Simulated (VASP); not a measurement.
## TaCuN2 under changes of volume

One of the cells (11.983 Å³/atom); the others are scaled copies at fixed shape and fractional positions:

```
Ta Cu N
1.0
     1.55261    0.89640    5.73983
    -1.55261    0.89640    5.73983
     0.00000   -1.79280    5.73983
Ta Cu N
1 1 2
Cartesian
  0.0000 0.0000 8.6097
  0.0000 0.0000 0.0000
  0.0000 0.0000 15.4058
  0.0000 0.0000 1.8136
```

| Item | Value |
| --- | --- |
| Program | VASP 6.6.1 |
| Functional | LDA |
| Potentials or basis | VASP PAW LDA potentials, release 64 (Ta_pv, Cu, N) |
| Cutoff | 520 eV |
| k mesh | 8 × 8 × 8 |
| Occupations | gaussian, width 0.02 eV |
| Spin | no spin polarisation |

| volume (Å³/atom) | energy over the lowest point (meV/atom) | pressure (GPa) | gap on the mesh (eV) | largest force (eV/Å) |
| --- | --- | --- | --- | --- |
| 11.503 | ? | ? | ? | ? |
| 11.743 | 4.17 | 5.4 | 0.31 | 0.151 |
| 11.983 | 0.00 | 0.0 | 0.32 | 0.001 |
| 12.222 | 3.30 | -4.7 | 0.33 | 0.139 |
| 12.462 | 13.31 | -8.9 | 0.33 | 0.269 |

Q: What does the run at 11.503 Å³/atom give?

A: Energy over the lowest point 16.63 meV/atom; pressure 11.1 GPa; gap on the mesh 0.30 eV; largest force 0.311 eV/Å.

Worked out: A Birch-Murnaghan fit of order 2 (a polynomial in V^(-2/3)) to the other rows has its minimum at 11.99 Å³/atom with B0 = V·E''(V) = 248 GPa at fixed shape and positions, which overstates the stiffness. It gives 16.57 meV/atom at 11.503 Å³/atom, against the run's 16.63, and -dE/dV = 11.2 GPa, against 11.1. 

Energies are extrapolated to zero smearing.

Caveats: spin-orbit coupling is left out, which moves the levels of the heavy elements.

A mesh can miss the band edges.

Time and hardware: 5 timed runs behind this (LDA equation of state; inputs of 4 atoms) took 2.8 to 3.8 min of wall time each (median 3.3 min), on 2 MPI ranks of AMD EPYC 7R43 (Zen 3). Launch command: `mpirun -np 2 vasp_std > vasp.out`. The hosts were shared with other jobs.
